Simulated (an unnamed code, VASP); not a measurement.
**Cross-check of ZnO between VASP and the unnamed code**

One calculation is typed for both programs; each brings its own data sets. How far apart do they land? The cell is taken from a series of runs on this material, whose earlier steps may have relaxed, scaled, displaced or heated it; both programs get it as it stands.

Main program and level: unnamed code; plane waves, with VASP 6.6.1 beside it; PBE0 form with 20 % exact exchange.

**1. Starting point**

The cell holds 128 atoms: 64 Zn and 64 O. Its edges and angles: a = 15.300 Å, b = 15.300 Å, c = 12.270 Å, α = 125.4°, β = 125.4°, γ = 94.0°. It derives from ZnO (ZnO (P6_3mc)). Nearest the centre at fractional (0.553, 0.387, 0.500): O106 at 0.00 Å, Zn61 at 1.97 Å, Zn46 at 1.97 Å, Zn8 at 1.97 Å, Zn12 at 1.98 Å, O109 at 3.21 Å, O110 at 3.21 Å, O112 at 3.21 Å.

**2. VASP: single point, PBE0 form with 20 % exact exchange**

With cell and atoms fixed, the geometry can't cause a difference; cores, projectors, grids and the points listed under the comparison can.

Lines of VASP's logs that name or quote its potential files are left out.

The run reads the wave functions of an earlier VASP run, which isn't shown here.

Contents of INCAR:

```
SYSTEM = ZnO
PREC = Accurate
ENCUT = 520
EDIFF = 1E-06
NELM = 100
ISMEAR = 0
SIGMA = 0.01
LREAL = Auto
ALGO = Normal
LHFCALC = .TRUE.
AEXX = 0.2
GGA = PE
LASPH = .TRUE.
NBANDS = 668
PRECFOCK = Fast
LORBIT = 11
LWAVE = .FALSE.
LCHARG = .FALSE.
ISIF = 2
```

Contents of POSCAR:

```
ZnO
1.0
   -9.6936538659      5.5966336689     10.4302284574
    9.6936538659     -5.5966336689     10.4302284574
    3.2312179553      5.5966336689    -10.4302284574
Zn O
64 64
Direct
    0.2083100000      0.0416600000      0.9998200000
    0.2083600000      0.2916900000      0.2498600000
    0.4582600000      0.0416000000      0.2496100000
    0.4582900000      0.2916700000      0.9998100000
    0.1667700000      0.0832900000      0.2499400000
    0.1667600000      0.3333600000      0.0000000000
    0.4167200000      0.0832500000      0.9997500000
    0.4166600000      0.3332900000      0.2497900000
[... 3 atom lines left out ...]
    0.4582600000      0.2916200000      0.4997500000
[... 2 atom lines left out ...]
    0.4167800000      0.0833200000      0.4998700000
    0.4167900000      0.3333200000      0.7499200000
[... 2 atom lines left out ...]
    0.4582800000      0.5416900000      0.2497900000
[... 7 atom lines left out ...]
    0.4583500000      0.5417200000      0.7497700000
[... 3 atom lines left out ...]
    0.4167900000      0.5834500000      0.4999800000
[... 2 atom lines left out ...]
    0.7083200000      0.2917100000      0.2497600000
[... 7 atom lines left out ...]
    0.7082800000      0.2916100000      0.7496500000
[... 3 atom lines left out ...]
    0.6665800000      0.3332600000      0.4996800000
[... 2 atom lines left out ...]
    0.7082700000      0.5416600000      0.9997600000
[... 2 atom lines left out ...]
    0.9582800000      0.7916700000      0.9998200000
[... 1 atom line left out ...]
    0.6668900000      0.8334000000      0.0000200000
    0.9165800000      0.5832400000      0.9996400000
    0.9167200000      0.8332800000      0.2498600000
    0.7082800000      0.5416800000      0.4997800000
    0.7083100000      0.7916800000      0.7497700000
    0.9582400000      0.5416000000      0.7496500000
[... 1 atom line left out ...]
    0.6666400000      0.5832600000      0.7497300000
[... 5 atom lines left out ...]
    0.3033100000      0.1364600000      0.9998900000
    0.3033300000      0.3865700000      0.2500300000
[... 2 atom lines left out ...]
    0.2614700000      0.1781700000      0.2498000000
[... 8 atom lines left out ...]
    0.2615000000      0.4282400000      0.4998200000
[... 4 atom lines left out ...]
    0.0114200000      0.6781500000      0.9996700000
[... 2 atom lines left out ...]
    0.2614200000      0.9281500000      0.9996600000
[... 8 atom lines left out ...]
    0.5532600000      0.1364200000      0.2497300000
[... 3 atom lines left out ...]
    0.5114700000      0.1782000000      0.9997300000
    0.5114500000      0.4282200000      0.2498000000
[... 1 atom line left out ...]
    0.7614600000      0.4281900000      0.9996900000
[... 1 atom line left out ...]
    0.5532000000      0.3864300000      0.4998000000
[... 1 atom line left out ...]
    0.8032000000      0.3864100000      0.7496700000
    0.5114300000      0.1781300000      0.4996500000
    0.5114300000      0.4281900000      0.7497500000
[... 1 atom line left out ...]
    0.7613900000      0.4281700000      0.4996700000
[... 2 atom lines left out ...]
    0.8032000000      0.6364500000      0.9997500000
[... 5 atom lines left out ...]
    0.5533300000      0.6365900000      0.7499500000
[... 3 atom lines left out ...]
    0.5114800000      0.6783000000      0.4997900000
[... 1 atom line left out ...]
    0.7614600000      0.6782100000      0.7497900000
    0.7615200000      0.9282200000      0.4998200000
```

Contents of KPOINTS:

```
Automatic mesh
0
Gamma
1 1 1
0 0 0
```

Potentials, in the order of the species: Zn and O (PBE family, release 64).

Command:

```bash
$ export OMP_NUM_THREADS=3
$ mpirun -np 1 vasp_gam
```

Numbers of over 12 decimals in the logs are rounded to 6 here.

Output:

```text
[banner, memory and clock lines left out]
running    1 mpi-ranks, on    1 nodes
[...]
Offloading initialized ...    1 GPUs detected
[...]
LDA part: xc-table for (Slater+PW92), standard interpolation
 found WAVECAR, reading the header
 POSCAR, INCAR and KPOINTS ok, starting setup
[...]
reading WAVECAR
 the WAVECAR file was read successfully
 initial charge from wavefunction
 entering main loop
       N       E                     dE             d eps       ncg     rms          rms(c)
DAV:   1    -0.725019150717E+03   -0.72502E+03   -0.27007E+01  1680   0.345E+01    0.104E+01
DAV:   2    -0.724952830831E+03    0.66320E-01   -0.12879E+01  1624   0.122E+01    0.350E+00
DAV:   3    -0.725005278182E+03   -0.52447E-01   -0.10277E+00  1856   0.340E+00    0.197E+00
DAV:   4    -0.725012414769E+03   -0.71366E-02   -0.16971E-01  1464   0.749E-01    0.112E+00
[...]
DAV:  14    -0.725003577588E+03    0.26769E-05   -0.84663E-07   776   0.444E-03    0.665E-03
DAV:  15    -0.725003575988E+03    0.16000E-05   -0.59415E-07   752   0.334E-03    0.413E-03
DAV:  16    -0.725003575043E+03    0.94540E-06   -0.36711E-07   752   0.267E-03
   1 F= -.72500358E+03 E0= -.72500358E+03  d E =-.235682E-71
```

OUTCAR, selected parts (step 2):

```text
  FREE ENERGIE OF THE ION-ELECTRON SYSTEM (eV)
  ---------------------------------------------------
  free  energy   TOTEN  =      -725.0035750425 eV

  energy  without entropy=     -725.0035750425  energy(sigma->0) =     -725.00357504
```

The k-mesh is coarse for unscreened exact exchange, which converges slowly with it.

**3. The unnamed code: single point, PBE0 form with 20 % exact exchange**

The unnamed code runs on its PAW soft_1 files.

The same cell, functional and mesh now go to the unnamed code.

Contents of input.yaml:

```yaml
crystal:
  checkpoint: "../qp1_M1_trap.hrelax.run"
  host: checkpoint
basis:
  ecutwfc: 420
  xc_grid: 2
hamiltonian:
  xc: { preset: pbe0, exx: 0.2 }
  pseudopotentials: { kind: paw, paw: { folder: soft_1 } }
kpoints:
  mp_grid: { grid: [1, 1, 1] }
scf:
  occupations: { method: fixed }
  max_iter: 80
output:
  forces: true
  charged_corrections:
    epsilon: [5.3, 5.3, 5.34]
    static_epsilon: [10.07, 10.07, 10.93]
    defect_position: [0.553251, 0.386584, 0.5]
  eigenvalues: true
  eigenstates: { localisation: true }
checkpoint:
  write: "../qp1_M1_trap.hyb2.at_q0.run"
  compress: false
  write_wavefunctions: false
  write_every: 100000
```

Command:

```bash
$ dft run input.yaml --threads 32 --pin off --max-ram 84787MiB --backend cuda --events-out ev --progress --plain --runs-dir out --max-vram 78GiB
```

Output:

```text
crystal.checkpoint: the structure is that of <dir>, a `relax` run, at its step 5: its result, under pbe0 at a charge of 1 e; 128 atoms read, 0 with a starting moment; this deck's functional is {"exchange":"pbe","correlation":"pbe","exx":{"coeff":0.2,"omega":null}}; this deck's charge is 0 e; the starting moments of 1 of its atoms are not taken as saved; no density is read with it (checkpoint.read); crystal.structure_
Engine: dft, aarch64-unknown-linux-gnu
Pseudopotentials: kind: paw
Pseudopotential: Zn, paw, valence charge 12, recommended cutoff 420 eV (normal), soft_1/Zn.paw
Pseudopotential: O, paw, valence charge 6, recommended cutoff 420 eV (normal), soft_1/O.paw
Functional definition: unnamed
  parameter a_1 = 0.2
  exchange = (1 - a_1)*pbe_x + a_1*exact_x
  correlation = pbe_c
davidson cushion auto → on  (no smearing: the cushion is to keep the highest requested band from converging to the state above it; pin scf.eigensolver.cushion to override)
device memory: the entry about to start is reckoned to put 5.4 GiB on a device that reports 149.0 GiB free (of which the cap on the GPU budget leaves the run 78.0 GiB)
GPU FFT provider: cuFFT
GPU libraries: cuBLAS 13.8.1, cuFFT 12.4.0, cuSOLVER 12.3.2
GPU matrix products: emulated (plane waves: as basis.precision tells), large ones in fixed point in workspaces of 1.00 GiB
Crystal: 128 atoms, lattice volume = 1508.957 Å³
Basis set: ecut = 420 eV, 29531 PW (Γ), exchange–correlation on 216×216×180 points (8 copies of the dense FFT grid, shifted against one another)
Bands: 704, of which v1, the nominal top of the filled ones, is band 576 counted from 1 (575 counted from 0)
Symmetry: 1 space group operations
Space group: P1 (ITA 1), of the structure as read, at distance tolerance 1.1e-4 Å
k-points: 1
Non-local potential: Zn, projectors of the file, l = 0: 2, l = 1: 2, l = 2: 3, l = 3: 1
Non-local potential: O, projectors of the file, l = 0: 2, l = 1: 2, l = 2: 1
PAW form: soft (Blöchl's): semilocal exchange-correlation on the pseudo side does not see the compensation charge
PAW frozen core: Zn, regenerated for the run's functional, and the local potential with it (the file was generated under x = pbe(κ = 0.804, μ = 0.219515), c = pbe(β = 0.066725))
PAW frozen core: O, regenerated for the run's functional, and the local potential with it (the file was generated under x = pbe(κ = 0.804, μ = 0.219515), c = pbe(β = 0.066725))
PAW one-centre angular grid: Zn, 590 points (default); XC on 64 Gauss nodes
PAW one-centre angular grid: O, 110 points (default); XC on 64 Gauss nodes
Initial density: superposition of atomic densities (chi_scale 0.1, normalization cell, long waves kept (reshape's long-wave potential 0.00 eV rms))
Initial wavefunctions: pseudopotential atomic-orbital guess
GPU buffer pool allocated for 1049760 grid points (all kernels)
GPU transforms: local potential and band sums: pruned to the plane-wave sphere, on 108×108×81
Functional: x = pbe(κ = 0.804, μ = 0.219515), c = pbe(β = 0.066725), warm-up for x = 0.8 pbe(κ = 0.804, μ = 0.219515) + 0.2 exact, c = pbe(β = 0.066725)
SCF iter   1: F=—  HF=-248783.519687 eV  |Δ(HF+E_count)|=         —  Δρ=1.14e-1  dr2=1.02e2  Hψ=2422
preconditioner: auto → none  [insulator: Δε(μ)=1.279 eV  Ē_g=13.960 eV  n_scr=456 (ndim 8)  ℏωp=32.4 eV  f_vac=0.000]
SCF iter   2: F=—  HF=-248764.247057 eV  |Δ(HF+E_count)|=    1.93e1  Δρ=3.93e-2  dr2=1.35e1  Hψ=2225
SCF iter   3: F=—  HF=-248756.288073 eV  |Δ(HF+E_count)|=    7.96e0  Δρ=1.91e-2  dr2=2.58e0  Hψ=2161
SCF iter   4: F=—  HF=-248756.364263 eV  |Δ(HF+E_count)|=   7.62e-2  Δρ=6.86e-3  dr2=7.04e-1  Hψ=1910
iter 5 solved again at ethr=4.14e-6 eV; its pass at ethr=6.12e-5 eV (dr2=4.77e-2 eV) is discarded
SCF iter   5: F=—  HF=-248756.312727 eV  |Δ(HF+E_count)|=   5.15e-2  Δρ=2.55e-3  dr2=4.77e-2  Hψ=3598
SCF iter   6: F=—  HF=-248756.366709 eV  |Δ(HF+E_count)|=   5.40e-2  Δρ=2.74e-3  dr2=6.55e-2  Hψ=2305
SCF iter   7: F=—  HF=-248756.352786 eV  |Δ(HF+E_count)|=   1.39e-2  Δρ=1.19e-3  dr2=1.24e-2  Hψ=1554
SCF iter   8: F=—  HF=-248756.350125 eV  |Δ(HF+E_count)|=   2.66e-3  Δρ=1.98e-4  dr2=3.60e-4  Hψ=1644
SCF iter   9: F=-248756.350074 eV  HF=-248756.350082 eV  |Δ(HF+E_count)|=   4.33e-5  Δρ=4.70e-5  dr2=1.82e-5  Hψ=2211
SCF 1 stopped early in 9 iterations: F = -248756.350074 eV  dr2 = 1.82e-5
  greatest PAW one-centre occupation: 0.987 electrons in one spin orbital (limit 2), on the Zn atom at site 17 (counted from 0), in its partial waves of l = 2
device memory: the entry about to start is reckoned to put 6.6 GiB (of the 7.4 GiB reckoned in all, the device holds 0.8 GiB already) on a device that reports 148.0 GiB free (of which the cap on the GPU budget leaves the run 77.2 GiB)
GPU FFT provider: cuFFT
GPU libraries: cuBLAS 13.8.1, cuFFT 12.4.0, cuSOLVER 12.3.2
GPU matrix products: emulated (plane waves: as basis.precision tells), large ones in fixed point in workspaces of 1.00 GiB
Initial density: handed on by an earlier stage of this run
Initial wavefunctions: those handed on with the density
GPU buffer pool allocated for 1049760 grid points (all kernels)
GPU transforms: local potential and band sums: pruned to the plane-wave sphere, on 108×108×81
Functional: x = 0.8 pbe(κ = 0.804, μ = 0.219515) + 0.2 exact, c = pbe(β = 0.066725)
Exchange kernel: α = 0.2000, full range, Wigner–Seitz truncation, v(0) = 4557.3363 eV·Å³, q-mesh 1×1×1, nearest image of the exchange supercell L = 12.27 Å, pair-density grid 60×60×48, without the augmentation charges, whose exchange is taken in its separable form (sized by the pseudopotential files, 75×75×72 at the most), smooth part of the exact exchange by density-matrix convolution of real orbitals (pair densitie
Frozen-core exchange: fock
[...]
preconditioner: auto → none  [insulator: Δε(μ)=2.836 eV  Ē_g=15.755 eV  n_scr=456 (ndim 8)  ℏωp=32.4 eV  f_vac=0.036]
[...]
SCF iter   3: F=—  HF=-248757.689319 eV  |Δ(HF+E_count)|=   5.28e-1  Δρ=4.02e-3  dr2=1.04e-1  Hψ=3926
SCF iter   4: F=—  HF=-248757.685200 eV  |Δ(HF+E_count)|=   4.12e-3  Δρ=9.58e-4  dr2=7.17e-3  Hψ=3194
SCF iter   5: F=—  HF=-248757.708865 eV  |Δ(HF+E_count)|=   2.37e-2  Δρ=6.10e-4  dr2=4.99e-3  Hψ=3026
SCF iter   6: F=—  HF=-248757.707938 eV  |Δ(HF+E_count)|=   9.27e-4  Δρ=3.03e-4  dr2=1.27e-3  Hψ=2875
SCF iter   7: F=-248757.707568 eV  HF=-248757.707604 eV  |Δ(HF+E_count)|=   3.35e-4  Δρ=5.18e-5  dr2=5.11e-5  Hψ=2360
SCF 2 stopped early in 7 iterations: F = -248757.707568 eV  dr2 = 5.11e-5
  Residual-converged pass: ⟨swp⟩=4.0  Hψ=2282  notcnv=0  max |occ|·‖R‖ = 3.9e-6 eV (tolerance 6.7e-6 eV)  dr2=5.15e-5  dr2_onsite=2.72e-5  max |Δocc| = 0.0e0
  greatest PAW one-centre occupation: 0.989 electrons in one spin orbital (limit 2), on the Zn atom at site 21 (counted from 0), in its partial waves of l = 2
hybrid outer 1: dexx = +5.165e-1 eV, tail = 1.08e-3 eV
GPU FFT provider: cuFFT
GPU libraries: cuBLAS 13.8.1, cuFFT 12.4.0, cuSOLVER 12.3.2
GPU matrix products: emulated (plane waves: as basis.precision tells), large ones in fixed point in workspaces of 1.00 GiB
GPU buffer pool allocated for 1049760 grid points (all kernels)
GPU transforms: local potential and band sums: pruned to the plane-wave sphere, on 108×108×81
Exchange kernel: α = 0.2000, full range, Wigner–Seitz truncation, v(0) = 4557.3363 eV·Å³, q-mesh 1×1×1, nearest image of the exchange supercell L = 12.27 Å, pair-density grid 60×60×48, without the augmentation charges, whose exchange is taken in its separable form (sized by the pseudopotential files, 75×75×72 at the most), smooth part of the exact exchange by density-matrix convolution of real orbitals (pair densitie
Frozen-core exchange: fock
SCF iter   1: F=—  HF=-248757.691756 eV  |Δ(HF+E_count)|=         —  Δρ=4.07e-5  dr2=2.40e-5  Hψ=1677
preconditioner: auto → none  [insulator: Δε(μ)=2.757 eV  Ē_g=15.565 eV  n_scr=456 (ndim 8)  ℏωp=32.4 eV  f_vac=0.044]
SCF iter   2: F=—  HF=-248757.691799 eV  |Δ(HF+E_count)|=   4.25e-5  Δρ=2.08e-5  dr2=3.75e-6  Hψ=3009
SCF iter   3: F=—  HF=-248757.691797 eV  |Δ(HF+E_count)|=   2.07e-6  Δρ=8.06e-6  dr2=5.08e-7  Hψ=2210
SCF iter   4: F=—  HF=-248757.691798 eV  |Δ(HF+E_count)|=   1.63e-6  Δρ=6.03e-6  dr2=3.33e-7  Hψ=2453
SCF iter   5: F=-248757.691798 eV  HF=-248757.691798 eV  |Δ(HF+E_count)|=   3.29e-8  Δρ=1.22e-6  dr2=1.38e-8  Hψ=1748
SCF 3 converged in 5 iterations: F = -248757.691798 eV  dr2 = 1.38e-8
  Residual-converged pass: ⟨swp⟩=3.0  Hψ=1619  notcnv=0  max |occ|·‖R‖ = 3.1e-6 eV (tolerance 3.4e-6 eV)  dr2=1.30e-8  dr2_onsite=1.03e-8  max |Δocc| = 0.0e0
  greatest PAW one-centre occupation: 0.989 electrons in one spin orbital (limit 2), on the Zn atom at site 16 (counted from 0), in its partial waves of l = 2
hybrid outer 2: dexx = +1.409e-5 eV, tail = 2.28e-7 eV, Δε = 3.14e-3 eV (about 6.63e-5 eV left of the loop's levels), ΔF = 9.56e-4 eV/Å (tail 2.55e-4)
hybrid SCF converged: 2 outer / 12 inner (+9 warm-up), last move |dexx| = 1.41e-5 eV, tail = 2.28e-7 eV
Stability not checked: this state was not tested for a lower state beside it, because the functional holds exact exchange (a hybrid, or Hartree-Fock), whose exchange loop this test does not read (fock_operator; see scf.lower_state_search)
Free energy (F): -248757.691796 eV
Frozen-core exchange: fock
Harris-Foulkes:  -248757.691796 eV  (|F-HF|=1.05e-8)
Internal energy: -248757.691796 eV  (E = F + TS)
E sigma→0 (E₀):  -248757.691796 eV
Fermi energy:    5.985788 eV
--- Per-component energies (eV) ---
  E_band       = -92.097212
  E_kinetic    = 20199.418143
  E_local      = -142254.407418  (includes V_loc(G=0)·N_el)
  E_nonlocal   = 56465.233454
  E_hartree    = 53698.911977
  E_xc         = -7794.048605
  E_vxc        = -7396.323711  (∫ρ·V_xc dr)
  E_exx        = -3523.201211  (= α·E_x^exact, valence–valence)
  E_paw        = -130473.004170  (= ΣΔE_a)
  E_vpaw       = -27457.469799  (= ΣTr[D̂ρ^β])
  E_aug_tail   = 0.036990  (compensation charges beyond the density's cutoff)
  E_ewald      = -95105.412634
  E_core_change = 28.781762  (= ΣΔE_core)
  E_smearing   = -0.000000  (= −TS)
  E_closure    = -0.000085  (closes the sum)
  Σ components = -248757.691796   (vs F -248757.691796, Δ=0.00e0)
--- Forces (eV/Å), atoms counted from 1 ---
  atom   1  Zn     0.00067076    -0.00073916     0.00624865
  atom   2  Zn     0.00053426    -0.00127117     0.00260191
  atom   3  Zn     0.00388356     0.00043919     0.00437044
  atom   4  Zn     0.00074297     0.00031796     0.00703449
  atom   5  Zn    -0.00317311     0.00039446     0.00813588
  atom   6  Zn    -0.00318183    -0.00038885     0.00817784
  [... 122 more lines of this table ...]
  max |Σ_I F_I| component: 3.79e-4 eV/Å
--- Band table (eV) ---
  k-point 0: bands = ["-13.3081", "-12.9789", "-12.9789", "-12.9305", "-12.9303", "-12.8960", "-12.8958", "-12.8951", "-12.8950", "-12.8943", "-12.8941", "-12.8939", "-12.8937", "-12.6901", "-12.6900"
```

It took 20 s on 1 × NVIDIA GB200 (shared by up to 2 runs) with 32 threads of Arm Neoverse V2, shared host; peak memory 3 GiB.

**4. Comparison**

Known differences besides the potentials themselves: exact exchange at q = 0 is treated differently, which shows on coarse meshes; VASP keeps PBE cores, the unnamed code makes them for the functional; fixed occupations in the unnamed code, narrow Gaussian smearing in VASP; the cutoff is 420 eV in the unnamed code and 520 eV in VASP (PREC = Accurate, projectors in real space); VASP takes a coarser grid for exact exchange (PRECFOCK = Fast). Total energies have different zeros and are not compared.

Compared:

```
              quantity  unnamed  VASP  difference
gap on the k mesh (eV)   2.757  2.764      -0.007
```

The largest component of a force difference here is 5 meV/Å. A gap on the mesh is an upper bound, since the band edges may lie between its points.

**5. What came out**

| Item | Value |
| --- | --- |
| difference in gap on the k mesh (single point, PBE0 form with 20 % exact exchange) | -0.0065 eV |

What this shows: The difference in gap on the k mesh is -0.0065 eV (single point, PBE0 form with 20 % exact exchange), within the 0.08 eV picked in this series as the mark of a large difference. Such differences can come from data sets, numerical settings and the points named under the comparisons, not from the functional's error against experiment.

[Lines on the potential files, build, host, timing and source positions are cut from VASP's logs without a mark.]

[Logs are printed without paths, hosts, clocks, repeated set-up lines and the standing remarks that a program may print on its own settings, such as how far it seeks lower states.]

[Hosts, paths, dates, database ids (printed as entryN), source tags and the programs' standing remarks are cut or masked in the printed files.]

[VASP runs that did not converge can be left out without a line of their own.]
